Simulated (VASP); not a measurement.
# MnSe (Fm-3m) in VASP: single point with PBE

Aim: the single point of MnSe with PBE.

All numbers are computed with VASP 6.6.1; they aren't measurements. Logs are shortened: lines on timing, memory, paths and dates and some standing lists are left out, and cuts for length are marked.

### 1 Starting point

It takes space group Fm-3m (No. 225, cubic). Conventional cell: a = 5.382 Å, b = 5.382 Å, c = 5.382 Å, α = 90.00°, β = 90.00°, γ = 90.00°. Mn (site symmetry m-3m) has 6 Se at 2.69 Å as nearest neighbours. Se (site symmetry m-3m) has 6 Mn at 2.69 Å as nearest neighbours.

### 2 Single point, PBE, collinear spin, typed start

The input, INCAR:

```
SYSTEM = MnSe
PREC = Accurate ; ENCUT = 520
EDIFF = 1E-6 ; ISMEAR = 0
SIGMA = 0.1 ; LREAL = .FALSE.
LASPH = .TRUE. ; NELM = 150
ALGO = Normal ; ISIF = 2
LWAVE = .FALSE. ; LCHARG = .TRUE.
ISPIN = 2 ; MAGMOM = 4.64 0
LORBIT = 11 ; LMAXMIX = 4
GGA = PE ; LELF = .TRUE.
LVHAR = .TRUE. ; NBANDS = 20
```

The input, KPOINTS:

```
Automatic mesh
0
G
  14 14 14
  0 0 0
```

The input, POSCAR:

```
MnSe
1.0
    0.0000000000      2.6908946426      2.6908946426
    2.6908946426      0.0000000000      2.6908946426
    2.6908946426      2.6908946426      0.0000000000
Mn Se
1 1
Direct
    0.0000000000      0.0000000000      0.0000000000
    0.5000000000      0.5000000000      0.5000000000
```

Potentials or basis: VASP PAW PBE potentials, release 64 (Mn_pv, Se).

Command:

```console
> cat potpaw_PBE.64/Mn_pv/POTCAR potpaw_PBE.64/Se/POTCAR > POTCAR
> mpirun -np 1 vasp_std > vasp.out
```

OUTCAR:

```text
SYSTEM = MnSe
   PREC = Accurate
   ENCUT = 520
   EDIFF = 1E-6
   ISMEAR = 0
   LREAL = .FALSE.
   LASPH = .TRUE.
   NELM = 150
   ISIF = 2
   ISPIN = 2
   LORBIT = 11
   GGA = PE

 ion  position               nearest neighbor table
   1  0.000  0.000  0.000-   2 2.69   2 2.69   2 2.69   2 2.69   2 2.69   2 2.69
   2  0.500  0.500  0.500-   1 2.69   1 2.69   1 2.69   1 2.69   1 2.69   1 2.69

  LATTYP: Found a face centered cubic cell.
 ALAT       =     5.3817892852

  Lattice vectors:

 A1 = (   0.0000000000,   2.6908946426,   2.6908946426)
 A2 = (   2.6908946426,   0.0000000000,   2.6908946426)
 A3 = (   2.6908946426,   2.6908946426,   0.0000000000)

Analysis of symmetry for initial positions (statically):
=====================================================================
 Subroutine PRICEL returns:
 Original cell was already a primitive cell.

 Routine SETGRP: Setting up the symmetry group for a
 face centered cubic supercell.

 Subroutine GETGRP returns: Found 48 space group operations
 (whereof 48 operations were pure point group operations)
 out of a pool of 48 trial point group operations.

The static configuration has the point symmetry O_h .

Analysis of symmetry for dynamics (positions and initial velocities):
=====================================================================
 Subroutine PRICEL returns:
 Original cell was already a primitive cell.

 Routine SETGRP: Setting up the symmetry group for a
 face centered cubic supercell.

 Subroutine GETGRP returns: Found 48 space group operations
 (whereof 48 operations were pure point group operations)
 out of a pool of 48 trial point group operations.

The dynamic configuration has the point symmetry O_h .

Analysis of structural, dynamic, and magnetic symmetry:
=====================================================================
 Subroutine PRICEL returns:
 Original cell was already a primitive cell.

 Routine SETGRP: Setting up the symmetry group for a
 face centered cubic supercell.

 Subroutine GETGRP returns: Found 48 space group operations
 (whereof 48 operations were pure point group operations)
 out of a pool of 48 trial point group operations.

The overall configuration has the point symmetry O_h .

 Subroutine INISYM returns: Found 48 space group operations
 (whereof 48 operations are pure point group operations),
 and found     1 'primitive' translations

----------------------------------------------------------------------------------------

                                     Primitive cell

  volume of cell :      38.9691

  direct lattice vectors                    reciprocal lattice vectors
     0.000000000  2.690894643  2.690894643    -0.185811808  0.185811808  0.185811808
     2.690894643  0.000000000  2.690894643     0.185811808 -0.185811808  0.185811808
     2.690894643  2.690894643  0.000000000     0.185811808  0.185811808 -0.185811808

  length of vectors
     3.805499698  3.805499698  3.805499698     0.321835493  0.321835493  0.321835493

  position of ions in fractional coordinates (direct lattice)
     0.000000000  0.000000000  0.000000000
     0.500000000  0.500000000  0.500000000

  ion indices of the primitive-cell ions
   primitive index   ion index
                 1           1
                 2           2

----------------------------------------------------------------------------------------

 KPOINTS: Automatic mesh

Automatic generation of k-mesh.
 Grid dimensions read from file:
 generate k-points for:   14   14   14

 Generating k-lattice:

  Cartesian coordinates                     Fractional coordinates (reciprocal lattice)
    -0.013272272  0.013272272  0.013272272     0.071428571  0.000000000  0.000000000
     0.013272272 -0.013272272  0.013272272     0.000000000  0.071428571  0.000000000
     0.013272272  0.013272272 -0.013272272     0.000000000  0.000000000  0.071428571

  Length of vectors
     0.022988249  0.022988249  0.022988249

  Shift w.r.t. Gamma in fractional coordinates (k-lattice)
     0.000000000  0.000000000  0.000000000

 Subroutine IBZKPT returns following result:
 ===========================================

 Found    104 irreducible k-points:

 Following reciprocal coordinates:
            Coordinates               Weight
  0.000000  0.000000  0.000000      1.000000
  0.071429  0.000000  0.000000      8.000000
  0.142857  0.000000  0.000000      8.000000
  0.214286  0.000000  0.000000      8.000000
  0.285714  0.000000  0.000000      8.000000
  0.357143  0.000000  0.000000      8.000000
[... 16 lines left out ...]
  0.214286  0.142857  0.000000     24.000000
  0.285714  0.142857  0.000000     24.000000
 [... further k-points ...]
   k-points           NKPTS =    104   k-points in BZ     NKDIM =    104   number of bands    NBANDS=     20
   number of dos      NEDOS =    301   number of ions     NIONS =      2
   total plane-waves  NPLWV =  21952
   dimension x,y,z NGX =    28 NGY =   28 NGZ =   28
   dimension x,y,z NGXF=    56 NGYF=   56 NGZF=   56
   ions per type =               1   1
   NGX,Y,Z   is equivalent  to a cutoff of  12.23, 12.23, 12.23 a.u.
   NGXF,Y,Z  is equivalent  to a cutoff of  24.46, 24.46, 24.46 a.u.
 SYSTEM =  MnSe
   PREC   = accura    normal or accurate (medium, high low for compatibility)
   ISTART =      0    job   : 0-new  1-cont  2-samecut
   ICHARG =      2    charge: 1-file 2-atom 10-const
   ISPIN  =      2    spin polarized calculation?
   LNONCOLLINEAR =      F non collinear calculations
   LSORBIT =      F    spin-orbit coupling
   LASPH  =      T    aspherical Exc in radial PAW
   ENCUT  =  520.0 eV  38.22 Ry    6.18 a.u.   7.08  7.08  7.08*2*pi/ulx,y,z
   NELM   =    150;   NELMIN=  2; NELMDL= -5     # of ELM steps
   EDIFF  = 0.1E-05   stopping-criterion for ELM
   LREAL  =      F    real-space projection
   EDIFFG = 0.1E-04   stopping-criterion for IOM
   NSW    =      0    number of steps for IOM
   IBRION =     -1    ionic relax: 0-MD 1-quasi-New 2-CG
   NFREE  =      0    steps in history (QN), initial steepest desc. (CG)
   ISIF   =      2    stress and relaxation
   ISYM   =      2    0-nonsym 1-usesym 2-fastsym
   POTIM  = 0.5000    time-step for ionic-motion
   TEBEG  =    0.0;   TEEND  =   0.0 temperature during run
   PSTRESS=    0.0 pullay stress
   NELECT =      19.0000    total number of electrons
   NUPDOWN=      -1.0000    fix difference up-down
   EMIN   =  10.00;   EMAX   =-10.00  energy-range for DOS
   EFERMI =   0.00;   METHOD = LEGACY
   ISMEAR =     0;   SIGMA  =   0.10  broadening in eV -4-tet -1-fermi 0-gaus
   EFERMI_NEDOS =   21; number of points for ismear=-14 and -15
   IALGO  =     38    algorithm
   IMIX   =      4    mixing-type and parameters
     AMIX     =   0.40;   BMIX     =  1.00
     AMIX_MAG =   1.60;   BMIX_MAG =  1.00
  volume/ion in A,a.u.               =      19.48       131.49
  Fermi-wavevector in a.u.,A,eV,Ry     =   1.288505  2.434921 22.588996  1.660244
  Thomas-Fermi vector in A             =   2.420454
   LORBIT       =     11    0 simple, 1 ext, 2 COOP (PROOUT), +10 PAW based schemes
   GGA     = PE    functional components
   LHFCALC =     F    Hartree Fock is set to
   AEXX    =    0.0000 exact exchange contribution
   IVDW    =     0    specifies the selected vdW correction
   LEPSILON=     F    determine dielectric tensor
   LRPA    =     F    only Hartree local field effects (RPA)
 spin polarized calculation
 Gauss-broadening in eV      SIGMA  =   0.10
  energy-cutoff  :      520.00
  volume of cell :       38.97
 maximum number of plane-waves:      1067
   NGX = 15   NGY = 15   NGZ = 15

 number of electron      19.0000015 magnetization       4.6080506

 Free energy of the ion-electron system (eV)
  ---------------------------------------------------
  ext. energy  EPLUGINS =         0.00000000
  ---------------------------------------------------
  free energy    TOTEN  =       -13.17105496 eV

  energy without entropy =      -13.16507985  energy(sigma->0) =      -13.16806741

 E-fermi :   6.0593     XC(G=0): -10.5192

 val. band max:        6.0526868225   @ k =  -0.2857   0.2143   0.0714
 cond. band min:       6.0702867489   @ k =   0.5000   0.2857   0.0000
 fundamental gap:      0.0175999264
 Fermi energy:         6.0593174141

 spin component 1

 k-point     1 :       0.0000    0.0000    0.0000
  band No.  band energies     occupation
      1     -44.7383      1.00000
      2     -44.7383      1.00000
      3     -44.7383      1.00000
      4      -8.7151      1.00000
      5       2.5826      1.00000
      6       2.5826      1.00000
[... 12 lines left out ...]
     19      16.7484      0.00000
     20      16.7484      0.00000
[... 507 lines left out ...]
 k-point    24 :       0.2857    0.1429    0.0000
  band No.  band energies     occupation
      1     -44.7409      1.00000
      2     -44.7391      1.00000
      3     -44.7390      1.00000
      4      -8.0882      1.00000
      5       0.7739      1.00000
      6       1.8683      1.00000
[... 12 lines left out ...]
     19      17.9072      0.00000
     20      21.1373      0.00000

 [... further k-points ...]

 spin component 2

 k-point     1 :       0.0000    0.0000    0.0000
  band No.  band energies     occupation
      1     -40.3112      1.00000
      2     -40.3112      1.00000
      3     -40.3112      1.00000
      4      -8.4980      1.00000
      5       4.6936      1.00000
      6       4.6936      1.00000
[... 12 lines left out ...]
     19      18.2797      0.00000
     20      18.2797      0.00000
[... 507 lines left out ...]
 k-point    24 :       0.2857    0.1429    0.0000
  band No.  band energies     occupation
      1     -40.3147      1.00000
      2     -40.3122      1.00000
      3     -40.3120      1.00000
      4      -7.9010      1.00000
      5       1.6128      1.00000
      6       3.2891      1.00000
[... 12 lines left out ...]
     19      18.8698      0.00000
     20      21.6463      0.00000

 [... further k-points ...]

------------------------ aborting loop because EDIFF is reached ----------------------------------------

  FORCE on cell =-STRESS in cart. coord.  units (eV):
  Direction    XX          YY          ZZ          XY          YZ          ZX
  --------------------------------------------------------------------------------------
  -------------------------------------------------------------------------------------
  Total        0.0176099      0.0176099      0.0176099     -0.0000000     -0.0000000      0.0000000
  in kB        0.7240143      0.7240143      0.7240143     -0.0000000     -0.0000000      0.0000000
  external PRESSURE =       0.7240143 kB  Pullay stress =       0.0000000 kB

 VOLUME and BASIS-vectors are now :
 -----------------------------------------------------------------------------
  energy-cutoff  :      520.00
  volume of cell :       38.97
      direct lattice vectors                 reciprocal lattice vectors
     0.000000000  2.690894643  2.690894643    -0.185811808  0.185811808  0.185811808
     2.690894643  0.000000000  2.690894643     0.185811808 -0.185811808  0.185811808
     2.690894643  2.690894643  0.000000000     0.185811808  0.185811808 -0.185811808

 POSITION                                       TOTAL-FORCE (eV/Angst)
 -----------------------------------------------------------------------------------
      0.00000      0.00000      0.00000         0.000000      0.000000     -0.000000
      2.69089      2.69089      2.69089        -0.000000     -0.000000      0.000000
 -----------------------------------------------------------------------------------
    total drift:                               -0.000000      0.000000      0.000000

  FREE ENERGIE OF THE ION-ELECTRON SYSTEM (eV)
  ---------------------------------------------------
  free  energy   TOTEN  =       -13.1710549613 eV

  energy  without entropy=      -13.1650798512  energy(sigma->0) =      -13.16806741

 total charge

# of ion       s       p       d       tot
------------------------------------------
    1        0.225   6.163   4.949  11.337
    2        1.447   2.400   0.037   3.885
--------------------------------------------------
tot          1.672   8.564   4.986  15.222

 magnetization (x)

# of ion       s       p       d       tot
------------------------------------------
    1        0.056   0.043   4.086   4.185
    2        0.024   0.049   0.016   0.089
--------------------------------------------------
tot          0.081   0.092   4.102   4.274
```

Run time: 2 min. Hardware: 1 thread of Intel Xeon Platinum 8259CL at 2.50GHz (Skylake/Cascade Lake), shared host; peak memory 0.26 GiB.

Results:

| Quantity | Value |
| --- | --- |
| Free energy | -13.1711 eV |
| Pressure | 0.1 GPa |
| Band gap on the k mesh | none (metal or under the smearing width) |
| Net moment | 4.61 μB per cell |
| Site moments | Mn +4.18; Se +0.09 μB |
| Valence electrons inside the program's atomic spheres | Mn 11.34; Se 3.88 |

Levels at points of the mesh, in eV from the Fermi level:
Spin up:
| k point | band 8 | band 9 | band 10 | band 11 | band 12 | band 13 | band 14 | band 15 | band 16 | band 17 |
| --- | --- | --- | --- | --- | --- | --- | --- | --- | --- | --- |
| (0.00, 0.00, 0.00) | -3.39 | -3.39 | -1.53 | -1.53 | -1.53 | 1.24 | 8.33 | 8.33 | 8.33 | 9.52 |
| (0.50, 0.00, 0.00) | -3.04 | -3.04 | -2.70 | 0.47 | 0.47 | 2.50 | 4.98 | 4.98 | 8.16 | 11.47 |
| (0.50, 0.50, 0.00) | -3.34 | -3.17 | -2.92 | -2.92 | -2.49 | 0.29 | 5.03 | 10.63 | 11.46 | 11.46 |
Spin down:
| k point | band 4 | band 5 | band 6 | band 7 | band 8 | band 9 | band 10 | band 11 |
| --- | --- | --- | --- | --- | --- | --- | --- | --- |
| (0.00, 0.00, 0.00) | -14.56 | -1.37 | -1.37 | -1.37 | 0.14 | 0.14 | 0.14 | 0.19 |
| (0.50, 0.00, 0.00) | -13.38 | -6.39 | -3.19 | -3.19 | 0.98 | 0.98 | 1.15 | 3.00 |
| (0.50, 0.50, 0.00) | -13.21 | -5.57 | -3.08 | -3.08 | -0.88 | 0.57 | 1.21 | 1.21 |

Caveat: a cell with one magnetic atom can't hold antiferromagnetic order, which such compounds often take; semilocal functionals often make such compounds metallic where correlation or magnetic order opens a gap, which also shifts bond lengths. With open d or f shells a metallic result of PBE can be an artefact of self-interaction; +U or a hybrid may open a gap.
